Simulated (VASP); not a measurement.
# NbB2 (P6/mmm) in VASP: further runs, part 2 of 2

VASP 6.6.1. The steps go on from the part before.

## Step 3: Single point, r2SCAN (8.68 Å³/atom)

This run uses another cell than the first one, of 8.68 Å³/atom.

Input file POSCAR:

```
NbB2
1.0
    3.0459913908      0.0000000000      0.0000000000
   -1.5229956954      2.6379059241      0.0000000000
    0.0000000000      0.0000000000      3.2400797640
Nb B
1 2
Direct
    0.0000000000      0.0000000000      0.0000000000
    0.3333333333      0.6666666667      0.5000000000
    0.6666666667      0.3333333333      0.5000000000
```

Input file INCAR.step1:

```
SYSTEM = NbB2
PREC = Accurate ; ENCUT = 520
ISMEAR = 0 ; SIGMA = 0.1
LREAL = .False. ; LASPH = .True.
NELM = 60 ; NBANDS = 16
GGA = PE ; ALGO = Normal
EDIFF = 1E-4 ; LWAVE = .True.
LCHARG = .False.
```

Input file INCAR.step2:

```
SYSTEM = NbB2
PREC = Accurate ; ENCUT = 520
EDIFF = 1E-7 ; ISMEAR = 0
SIGMA = 0.1 ; LREAL = .False.
LASPH = .True. ; NELM = 60
ALGO = Normal ; ISIF = 2
LWAVE = .False. ; LCHARG = .False.
METAGGA = R2SCAN ; LMIXTAU = .True.
NBANDS = 16 ; ISTART = 1
```

Input file KPOINTS:

```
regular mesh
0
Gamma
  18 18 12
  0 0 0
```

Potentials or basis: VASP PAW PBE potentials, release 64 (Nb_sv, B).

The run is started by

```console
> cat potpaw_PBE.64/Nb_sv/POTCAR potpaw_PBE.64/B/POTCAR > POTCAR
> cp INCAR.step1 INCAR
> mpirun -np 1 vasp_std > vasp.out
> cp INCAR.step2 INCAR
> mpirun -np 1 vasp_std > vasp.out
```

OUTCAR:

```text
SYSTEM = NbB2
   PREC = Accurate
   ENCUT = 520
   EDIFF = 1E-7
   ISMEAR = 0
   LREAL = .False.
   LASPH = .True.
   NELM = 60
   ISIF = 2
   METAGGA = R2SCAN
   ISTART = 1

 ion  position               nearest neighbor table
   1  0.000  0.000  0.000-   2 2.39   3 2.39   2 2.39   3 2.39   2 2.39   2 2.39   3 2.39   3 2.39
                             3 2.39   3 2.39   2 2.39   2 2.39
   2  0.333  0.667  0.500-   3 1.76   3 1.76   3 1.76   1 2.39   1 2.39   1 2.39   1 2.39   1 2.39
                             1 2.39
[... 658 lines left out ...]
  Direction    XX          YY          ZZ          XY          YZ          ZX
  --------------------------------------------------------------------------------------
  -------------------------------------------------------------------------------------
  Total        3.3472215      3.3472215      3.2890194      0.0000000      0.0000000      0.0000000
  in kB      205.9924764    205.9924764    202.4106401      0.0000000      0.0000000      0.0000000
  external PRESSURE =     204.7985310 kB  Pullay stress =       0.0000000 kB

 VOLUME and BASIS-vectors are now :
 -----------------------------------------------------------------------------
  energy-cutoff  :      520.00
  volume of cell :       26.03
      direct lattice vectors                 reciprocal lattice vectors
     3.045991391  0.000000000  0.000000000     0.328300337  0.189544288  0.000000000
    -1.522995695  2.637905924  0.000000000     0.000000000  0.379088576  0.000000000
     0.000000000  0.000000000  3.240079764     0.000000000  0.000000000  0.308634377

 POSITION                                       TOTAL-FORCE (eV/Angst)
 -----------------------------------------------------------------------------------
      0.00000      0.00000      0.00000        -0.000000      0.000000      0.000000
     -0.00000      1.75860      1.62004        -0.000000     -0.000000      0.000000
      1.52300      0.87930      1.62004         0.000000      0.000000      0.000000
 -----------------------------------------------------------------------------------
    total drift:                               -0.000000      0.000000      0.000000

  FREE ENERGIE OF THE ION-ELECTRON SYSTEM (eV)
  ---------------------------------------------------
  free  energy   TOTEN  =       -41.6963646236 eV

  energy  without entropy=      -41.6915822601  energy(sigma->0) =      -41.69397344
```

OUTCAR.step1:

```text
SYSTEM = NbB2
   PREC = Accurate
   ENCUT = 520
   ISMEAR = 0
   LREAL = .False.
   LASPH = .True.
   NELM = 60
[... 684 lines left out ...]
      0.00000      0.00000      0.00000        -0.000000     -0.000000      0.000000
     -0.00000      1.75860      1.62004         0.000000     -0.000000      0.000000
      1.52300      0.87930      1.62004        -0.000000      0.000000      0.000000
 -----------------------------------------------------------------------------------
    total drift:                               -0.000000      0.000000      0.000000

  FREE ENERGIE OF THE ION-ELECTRON SYSTEM (eV)
  ---------------------------------------------------
  free  energy   TOTEN  =       -25.7119868148 eV

  energy  without entropy=      -25.7071665458  energy(sigma->0) =      -25.70957668
```

It took 4.7 min on 1 thread of Intel Xeon Platinum 8259CL at 2.50GHz (Skylake/Cascade Lake), shared host; peak memory 0.23 GiB.

Results:

* Free energy: -41.6964 eV
* Pressure: 20.5 GPa
* Band gap on the k mesh: zero (an odd number of electrons rules out a gap without spin polarisation)

Stress tensor (GPa, compression positive):
```
20.60  0.00  0.00
 0.00 20.60  0.00
 0.00  0.00 20.24
```

Caveat: the cell stands under pressure; the PAW data sets were made with another functional, which shifts forces and pressure a little.

## Step 4: Single point, r2SCAN (8.96 Å³/atom)

This run uses another cell than the first one, of 8.96 Å³/atom.

Input file POSCAR:

```
NbB2
1.0
    3.0751098830      0.0000000000      0.0000000000
   -1.5375549415      2.6631232781      0.0000000000
    0.0000000000      0.0000000000      3.2804668039
Nb B
1 2
Direct
    0.0000000000      0.0000000000      0.0000000000
    0.3333333333      0.6666666667      0.5000000000
    0.6666666667      0.3333333333      0.5000000000
```

Input file INCAR.step1:

```
  ALGO = Normal
  EDIFF = 1E-4
  ENCUT = 520
  GGA = PE
  ISMEAR = 0
  LASPH = T
  LCHARG = F
  LREAL = F
  LWAVE = T
  NBANDS = 16
  NELM = 60
  PREC = Accurate
  SIGMA = 0.1
```

Input file INCAR.step2:

```
  ALGO = Normal
  EDIFF = 1E-6
  ENCUT = 520
  ISIF = 2
  ISMEAR = 0
  ISTART = 1
  LASPH = T
  LCHARG = F
  LMIXTAU = T
  LREAL = F
  LWAVE = F
  METAGGA = R2SCAN
  NBANDS = 16
  NELM = 60
  PREC = Accurate
  SIGMA = 0.1
```

Input file KPOINTS:

```
k-points
0
Gamma
  18 18 12
```

The run is started by

```console
> cat potpaw_PBE.64/Nb_sv/POTCAR potpaw_PBE.64/B/POTCAR > POTCAR
> cp INCAR.step1 INCAR
> mpirun -np 1 vasp_std > vasp.out
> cp INCAR.step2 INCAR
> mpirun -np 1 vasp_std > vasp.out
```

Run time: 4.2 min. Hardware: 1 thread of Intel Xeon Platinum 8259CL at 2.50GHz (Skylake/Cascade Lake), shared host; peak memory 0.23 GiB.

It converged, with:

| Quantity | Value |
| --- | --- |
| Free energy | -41.7734 eV |
| Pressure | 9.4 GPa |
| Band gap on the k mesh | zero (an odd number of electrons rules out a gap without spin polarisation) |

Stress tensor (GPa, compression positive):
```
9.47 0.00 0.00
0.00 9.47 0.00
0.00 0.00 9.16
```

Levels at points of the mesh, in eV from the Fermi level:
```csv
k point,band 5,band 6,band 7,band 8,band 9,band 10,band 11,band 12,band 13,band 14
"(0.00, 0.00, 0.00)",-15.50,-4.72,-4.72,-4.61,-3.47,1.35,1.35,3.44,3.44,4.46
"(0.50, 0.00, 0.00)",-11.41,-10.69,-5.69,-4.84,-4.64,0.33,1.78,2.75,3.44,6.31
"(0.00, 0.00, 0.50)",-12.98,-9.30,-2.19,-2.19,-1.98,-1.98,-1.28,-1.28,0.80,4.45
"(0.50, 0.00, 0.50)",-12.38,-8.89,-6.82,-6.34,-3.77,2.39,3.15,3.69,5.46,5.50
```

Caveat: the cell stands under pressure; the PAW data sets were made with another functional, which shifts forces and pressure a little.

## Step 5: Summary

| cell | gap on the mesh (eV) | pressure (GPa) |
| --- | --- | --- |
| a = 3.016, b = 3.016, c = 3.200 Å, angles 90.0, 90.0, 120.0°, 3 atoms | none | 33.4 |
| a = 3.046, b = 3.046, c = 3.240 Å, angles 90.0, 90.0, 120.0°, 3 atoms | none | 20.5 |
| a = 3.075, b = 3.075, c = 3.280 Å, angles 90.0, 90.0, 120.0°, 3 atoms | none | 9.4 |

Alike in all rows: task single point; level r2SCAN; potentials or basis VASP PAW PBE potentials, release 64 (Nb_sv, B); no spin polarisation; k mesh 18 × 18 × 12; cutoff (eV) 520; smearing gaussian 0.1 eV.

Caveats: the cell stands under pressure; the PAW data sets were made with another functional, which shifts forces and pressure a little.

Absolute energies hang on the potentials; compare differences alone.
